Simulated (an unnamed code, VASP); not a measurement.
# CoSn: VASP beside the unnamed code

Aim: how closely do two programs agree when they are given the same cell, functional and k mesh? The structure shown comes from an earlier run, which isn't shown and may have moved the atoms alone.

Program: the unnamed code. Level of theory: plane waves, with VASP 6.6.1 beside it; LDA. Results are calculated unless marked as measured.

**1. Starting point**

Symmetry: P6/mmm, No. 191, hexagonal system. The conventional cell has a = 5.179 Å, b = 5.179 Å, c = 4.115 Å, α = 90.00°, β = 90.00°, γ = 120.00°. Co has 6 Sn at 2.54 to 2.59 Å and 4 Co at 2.59 Å nearest. Nearest to Sn lie 6 Co at 2.54 Å. Nearest to Sn lie 6 Co at 2.59 Å. Farther neighbours are not listed.

**2. The unnamed code: elastic constants, LDA**

The unnamed code runs on its default PAW (the set named soft_2) files.

Elastic constants are differences of stresses under small strains, so they test the stress and the mesh.

Contents of input.yaml:

```yaml
crystal:
  lattice:
    - [5.1794816133, 0.0, 0.0]
    - [-2.5897408067, 4.4855626556, 0.0]
    - [0.0, 0.0, 4.1148768489]
  atoms:
    - { symbol: Co, position: [0.0, 0.5, 0.0] }
    - { symbol: Co, position: [0.5, 0.5, 0.0] }
    - { symbol: Co, position: [0.5, 0.0, 0.0] }
    - { symbol: Sn, position: [0.6666666667, 0.3333333333, 0.5] }
    - { symbol: Sn, position: [0.3333333333, 0.6666666667, 0.5] }
    - { symbol: Sn, position: [0.0, 0.0, 0.0] }
kpoints:
  mp_grid: { grid: [6, 6, 4] }
hamiltonian:
  xc: lda
scf:
  occupations: { method: gaussian, width: 0.1 }
output:
  forces: true
  stress: true
  eigenvalues: true
elastic:
  mode: relaxed_ion
  stencil: two_point
```

Started as:

```bash
> dft run input.yaml --threads 8 --pin off --max-ram 16384MiB --backend cpu --events-out ev --progress --plain --runs-dir out
```

Numbers of over 12 decimals in the logs are rounded to 6 here.

The program printed:

```text
Engine: dft, aarch64-unknown-linux-gnu
Pseudopotentials: kind: paw
Pseudopotential: Co, paw, valence charge 17, recommended cutoff 420 eV (normal), Co.paw
Pseudopotential: Sn, paw, valence charge 14, recommended cutoff 420 eV (normal), Sn.paw
Functional definition: SPW92
  exchange = slater_x
  correlation = pw_c
Crystal: 6 atoms, lattice volume = 95.600 Å³
Basis set: ecut = 420 eV, 1867 PW (Γ)
Bands: 56, of which v1, the nominal top of the filled ones, is band 47 counted from 1 (46 counted from 0)
Symmetry: 24 space group operations
Space group: P6/mmm (ITA 191), of the structure as read, at distance tolerance 4.6e-5 Å
k-points: 21 of 144
Non-local potential: Co, projectors of the file, l = 0: 3, l = 1: 2, l = 2: 3, l = 3: 1
Non-local potential: Sn, projectors of the file, l = 0: 2, l = 1: 2, l = 2: 2, l = 3: 2
PAW form: soft (Blöchl's): semilocal exchange-correlation on the pseudo side does not see the compensation charge
PAW frozen core: Co, regenerated for the run's functional, and the local potential with it (the file was generated under x = pbe(κ = 0.804, μ = 0.219515), c = pbe(β = 0.066725))
PAW frozen core: Sn, regenerated for the run's functional, and the local potential with it (the file was generated under x = pbe(κ = 0.804, μ = 0.219515), c = pbe(β = 0.066725))
PAW one-centre angular grid: Co, 590 points (default); XC on 64 Gauss nodes
PAW one-centre angular grid: Sn, 590 points (default); XC on 64 Gauss nodes
Initial density: superposition of atomic densities (neutral atoms: chi_scale 0, normalization atom), corrected by the library's trained network
Initial wavefunctions: pseudopotential atomic-orbital guess
Functional: x = slater, c = lda
SCF iter   1: F=—  HF=-32828.047427 eV  |F-HF|=—  |Δ(HF+E_count)|=         —  Δρ=1.13e-2  dr2=4.67e-2  ethr=1.77e-3  ⟨swp⟩=6.9  Hψ=4559  notcnv=0  defer=7
preconditioner: auto → LDOS  [metal: Δε(μ)=0.078 eV  Ē_g=14.426 eV  σ=0.100 eV  W_gap=0.37  n_scr=26 (ndim 8)  ℏωp=31.5 eV  f_vac=0.011  D(μ)=2.91/eV (n_scr^D=20)  β→1.0]
SCF iter   2: F=—  HF=-32828.045312 eV  |F-HF|=—  |Δ(HF+E_count)|=   2.12e-3  Δρ=1.02e-2  dr2=5.02e-2  ethr=5.02e-5  ⟨swp⟩=2.0  Hψ=2485  notcnv=0  defer=56
SCF iter   3: F=—  HF=-32828.033352 eV  |F-HF|=—  |Δ(HF+E_count)|=   1.20e-2  Δρ=8.27e-3  dr2=4.13e-2  ethr=5.02e-5  ⟨swp⟩=2.0  Hψ=2238  notcnv=0  defer=56
SCF iter   4: F=—  HF=-32828.029289 eV  |F-HF|=—  |Δ(HF+E_count)|=   4.06e-3  Δρ=3.38e-3  dr2=6.59e-3  ethr=4.44e-5  ⟨swp⟩=1.1  Hψ=1132  notcnv=0  defer=56
SCF iter   5: F=—  HF=-32828.028347 eV  |F-HF|=—  |Δ(HF+E_count)|=   9.42e-4  Δρ=9.67e-4  dr2=5.68e-4  ethr=7.08e-6  ⟨swp⟩=2.1  Hψ=1349  notcnv=0  defer=56
SCF iter   6: F=—  HF=-32828.028285 eV  |F-HF|=—  |Δ(HF+E_count)|=   6.25e-5  Δρ=8.61e-5  dr2=5.12e-6  ethr=6.11e-7  ⟨swp⟩=2.0  Hψ=1396  notcnv=0  defer=56
SCF iter   7: F=—  HF=-32828.028269 eV  |F-HF|=—  |Δ(HF+E_count)|=   1.56e-5  Δρ=1.66e-5  dr2=1.11e-7  ethr=5.50e-9  ⟨swp⟩=2.0  Hψ=2100  notcnv=0  defer=56
SCF iter   8: F=—  HF=-32828.028269 eV  |F-HF|=—  |Δ(HF+E_count)|=   2.38e-9  Δρ=4.68e-6  dr2=1.86e-8  ethr=1.19e-10  ⟨swp⟩=2.0  Hψ=1664  notcnv=0  defer=56
SCF iter   9: F=—  HF=-32828.028269 eV  |F-HF|=—  |Δ(HF+E_count)|=  2.55e-10  Δρ=1.14e-6  dr2=1.03e-9  ethr=2.01e-11  ⟨swp⟩=2.5  Hψ=1671  notcnv=0  defer=56
SCF iter  10: F=—  HF=-32828.028269 eV  |F-HF|=—  |Δ(HF+E_count)|=  9.46e-11  Δρ=2.62e-7  dr2=5.39e-11  ethr=1.11e-12  ⟨swp⟩=2.0  Hψ=1719  notcnv=0  defer=56
[...]
SCF 1 converged in 13 iterations: F = -32828.028269 eV  dr2 = 4.69e-14
  greatest PAW one-centre occupation: 1.002 electrons in one spin orbital (limit 2), on the Co atom at site 2 (counted from 0), in its partial waves of l = 1
Crystal: 6 atoms, lattice volume = 95.409 Å³
Symmetry: 8 space group operations
k-points: 39 of 144
Initial density: handed on by an earlier stage of this run
Initial wavefunctions: pseudopotential atomic-orbital guess (no wavefunctions were taken with the density)
[...]
SCF 13 converged in 2 iterations: F = -32828.028181 eV  dr2 = 7.39e-16
[...]
SCF iter   6: F=—  HF=-32828.028181 eV  |F-HF|=—  |Δ(HF+E_count)|=   1.74e-7  Δρ=1.08e-5  dr2=4.97e-8  ethr=1.84e-9  ⟨swp⟩=2.0  Hψ=2994  notcnv=0
SCF iter   7: F=—  HF=-32828.028181 eV  |F-HF|=—  |Δ(HF+E_count)|=   4.69e-9  Δρ=4.17e-6  dr2=1.17e-8  ethr=5.35e-11  ⟨swp⟩=2.0  Hψ=3290  notcnv=0
SCF iter   8: F=—  HF=-32828.028181 eV  |F-HF|=—  |Δ(HF+E_count)|=  6.33e-10  Δρ=3.39e-7  dr2=4.02e-11  ethr=1.25e-11  ⟨swp⟩=1.0  Hψ=2633  notcnv=0
SCF iter   9: F=—  HF=-32828.028181 eV  |F-HF|=—  |Δ(HF+E_count)|=  7.28e-12  Δρ=9.90e-8  dr2=3.98e-12  ethr=4.33e-14 (applied; sched 1.00e-12)  ⟨swp⟩=2.0  Hψ=4800  notcnv=0
SCF iter  10: F=—  HF=-32828.028181 eV  |F-HF|=—  |Δ(HF+E_count)|=  7.28e-12  Δρ=3.84e-8  dr2=1.09e-12  ethr=4.28e-15 (applied; sched 1.00e-12)  ⟨swp⟩=2.2  Hψ=4229  notcnv=0
SCF iter  11: F=—  HF=-32828.028181 eV  |F-HF|=—  |Δ(HF+E_count)|=  7.28e-12  Δρ=1.57e-8  dr2=1.79e-13  ethr=1.17e-15 (applied; sched 1.00e-12)  ⟨swp⟩=1.0  Hψ=2632  notcnv=0
SCF iter  12: F=-32828.028181 eV  HF=-32828.028181 eV  |F-HF|=1.46e-11  |Δ(HF+E_count)|=  7.28e-12  Δρ=1.61e-9  dr2=1.86e-15  ethr=1.00e-12  ⟨swp⟩=4.0  Hψ=7836  notcnv=0
SCF 14 converged in 12 iterations: F = -32828.028181 eV  dr2 = 1.86e-15
relax step   1: F+E_penalty+E_count = -32828.02818064 eV  Δ(F+E_penalty+E_count) = +0.000e0 eV  max|allowed force component| = 4.381e-5 eV/Å  Δτ_max = 0.0000 Å  (12 SCF iters, accepted)
iter 1 solved again at ethr=1.00e-12 eV; its pass at ethr=3.10e-3 eV (dr2=1.73e-13 eV) is discarded
SCF iter   1: F=—  HF=-32828.028181 eV  |F-HF|=—  |Δ(HF+E_count)|=         —  Δρ=1.60e-9  dr2=1.86e-15  ethr=1.00e-12  ⟨swp⟩=2.0  Hψ=10569  notcnv=0
SCF iter   2: F=-32828.028181 eV  HF=-32828.028181 eV  |F-HF|=7.28e-12  |Δ(HF+E_count)|=  2.18e-11  Δρ=1.05e-9  dr2=7.95e-16  ethr=1.00e-12  ⟨swp⟩=4.7  Hψ=9141  notcnv=0
SCF 15 converged in 2 iterations: F = -32828.028181 eV  dr2 = 7.95e-16
SCF converged after 13 iterations
Free energy (F): -32828.028269 eV
Harris-Foulkes:  -32828.028269 eV  (|F-HF|=7.28e-12)
Internal energy: -32828.014287 eV  (E = F + TS)
E sigma→0 (E₀):  -32828.021278 eV
Entropy (-TS):   -0.013982 eV (-2.330 meV/atom)
Fermi energy:    15.725228 eV
--- Per-component energies (eV) ---
  E_band       = -898.229689
  E_kinetic    = 1946.105666
  E_local      = -13062.799315  (includes V_loc(G=0)·N_el)
  E_nonlocal   = 1311.208884
  E_hartree    = 6194.257582
  E_xc         = -1613.969850
  E_vxc        = -915.657995  (∫ρ·V_xc dr)
  E_paw        = -16361.148535  (= ΣΔE_a)
  E_vpaw       = -2565.602140  (= ΣTr[D̂ρ^β])
  E_aug_tail   = 0.000076  (compensation charges beyond the density's cutoff)
  E_ewald      = -11244.198241
  E_core_change = 2.529447  (= ΣΔE_core)
  E_smearing   = -0.013982  (= −TS)
  E_closure    = -0.000000  (closes the sum)
  Σ components = -32828.028269   (vs F -32828.028269, Δ=0.00e0)
--- Forces (eV/Å), atoms counted from 1 ---
  atom   1  Co     0.00000000     0.00000000     0.00000000
  atom   2  Co     0.00000000     0.00000000     0.00000000
  atom   3  Co    -0.00000000    -0.00000000     0.00000000
  atom   4  Sn    -0.00000000    -0.00000000     0.00000000
  atom   5  Sn     0.00000000     0.00000000     0.00000000
  atom   6  Sn     0.00000000    -0.00000000     0.00000000
  max |Σ_I F_I| component: 2.78e-17 eV/Å
--- Stress (GPa, compression-positive) ---
       -0.026866       0.000000       0.000000
       -0.000000      -0.026866       0.000000
        0.000000       0.000000      -0.015631
  P = ⅓ Tr σ = -0.0231 GPa (-0.231 kbar)
--- Band table (eV; the first three rows and the last of 21) ---
  k-point 0: bands = [... 43 lower, 15.1222, 15.1404, 15.1404, 16.1095, 16.3041, 17.0549, 17.0549, 18.7407, ... 5 higher]
  k-point 1: bands = [... 43 lower, 15.0886, 15.1245, 15.1245, 16.0687, 16.1099, 16.1598, 16.1598, 18.0099, ... 5 higher]
  k-point 2: bands = [... 43 lower, 15.0302, 15.0415, 15.0415, 15.1726, 15.1726, 15.3872, 16.1103, 17.0946, ... 5 higher]
  k-point 20: bands = [... 43 lower, 14.7345, 14.9238, 14.9238, 15.0720, 15.4617, 16.9005, 19.2304, 19.2304, ... 5 higher]
--- Elastic constants: 3 strain directions × 2 members + reference (group order 24) ---
  dense FFT box of the reference and of every strained cell: 36×36×30
  strains applied: 11, 33, 23; error gains: componentwise 1.00 (the most a stress slope's error grows in a printed constant), spectral 1.41 (1 for all six strains in a standard setting)
  C = ∂σ_k/∂η_j (tension-positive GPa; Voigt order 11 22 33 23 13 12):
       274.854    116.387     80.029      0.000      0.000     -0.000
       116.387    274.854     80.029      0.000      0.000     -0.000
        80.010     80.010    313.886      0.000      0.000     -0.000
         0.000      0.000      0.000     85.708      0.000      0.000
         0.000      0.000      0.000     -0.000     85.708      0.000
        -0.000      0.000      0.000      0.000      0.000     79.234
  reference stress σ⁰ (GPa):      0.027      0.027      0.016     -0.000     -0.000      0.000
  C* (energy form; C + prestress term) asymmetry max|C*_kj − C*_jk| = 3.045e-2 GPa — a small one proves nothing (zero by symmetry where the batch's group is 432, −43m or m−3m); a large one is finite-difference/SCF noise where every solve meets its electron count
  moduli (Voigt/Reuss/Hill, GPa): K = 157.38/157.38/157.38   G = 89.27/87.47/88.37   E = 223.32   ν = 0.264
  mechanically stable: yes (min eigenvalue of sym C = 79.23 GPa)
  strain η (Voigt 11):  stress-route row diagonal C_11 = 274.85 GPa, energy-path curvature d²(F+E_count+ΔE)/dδ²/Ω₀ = 274.82 GPa
         δ    σ_11 (GPa)             F (eV)   n_scf  n_hpsi   n_pw
    -2.000e-3      -0.5266      -32828.0279794       2   17523   1884   relax 3 steps, max|allowed force component| 1.46e-5 eV/Å
     2.000e-3       0.5728      -32828.0279369       2   17597   1892   relax 3 steps, max|allowed force component| 4.33e-7 eV/Å
  strain η (Voigt 33):  stress-route row diagonal C_33 = 313.89 GPa, energy-path curvature d²(F+E_count+ΔE)/dδ²/Ω₀ = 314.33 GPa
         δ    σ_33 (GPa)             F (eV)   n_scf  n_hpsi   n_pw
    -2.000e-3      -0.6193      -32828.0279071      11   23024   1880   relax 0 steps, max|allowed force component| 4.01e-17 eV/Å
     2.000e-3       0.6363      -32828.0278886       8   21736   1892   relax 0 steps, max|allowed force component| 7.40e-17 eV/Å
  strain η (Voigt 23):  stress-route row diagonal C_44 = 85.71 GPa, energy-path curvature d²(F+E_count+ΔE)/dδ²/Ω₀ = 85.67 GPa
         δ    σ_23 (GPa)             F (eV)   n_scf  n_hpsi   n_pw
    -2.000e-3      -0.1714      -32828.0281806       2   20776   1889   relax 1 steps, max|allowed force component| 4.38e-5 eV/Å
     2.000e-3       0.1714      -32828.0281806       2   20834   1889   relax 1 steps, max|allowed force component| 4.38e-5 eV/Å
```

Run time: 21 s. Hardware: 8 threads of Arm Neoverse V2, shared host; peak memory 0.7 GiB.

(Continued in part 2 of 2.)

[Lines on the potential files, build, host, timing and source positions are cut from VASP's logs without a mark.]

[Logs are printed without paths, hosts, clocks, repeated set-up lines and the standing remarks that a program may print on its own settings, such as how far it seeks lower states.]

[Hosts, paths, dates, database ids (printed as entryN), source tags and the programs' standing remarks are cut or masked in the printed files.]

[VASP runs that did not converge can be left out without a line of their own.]
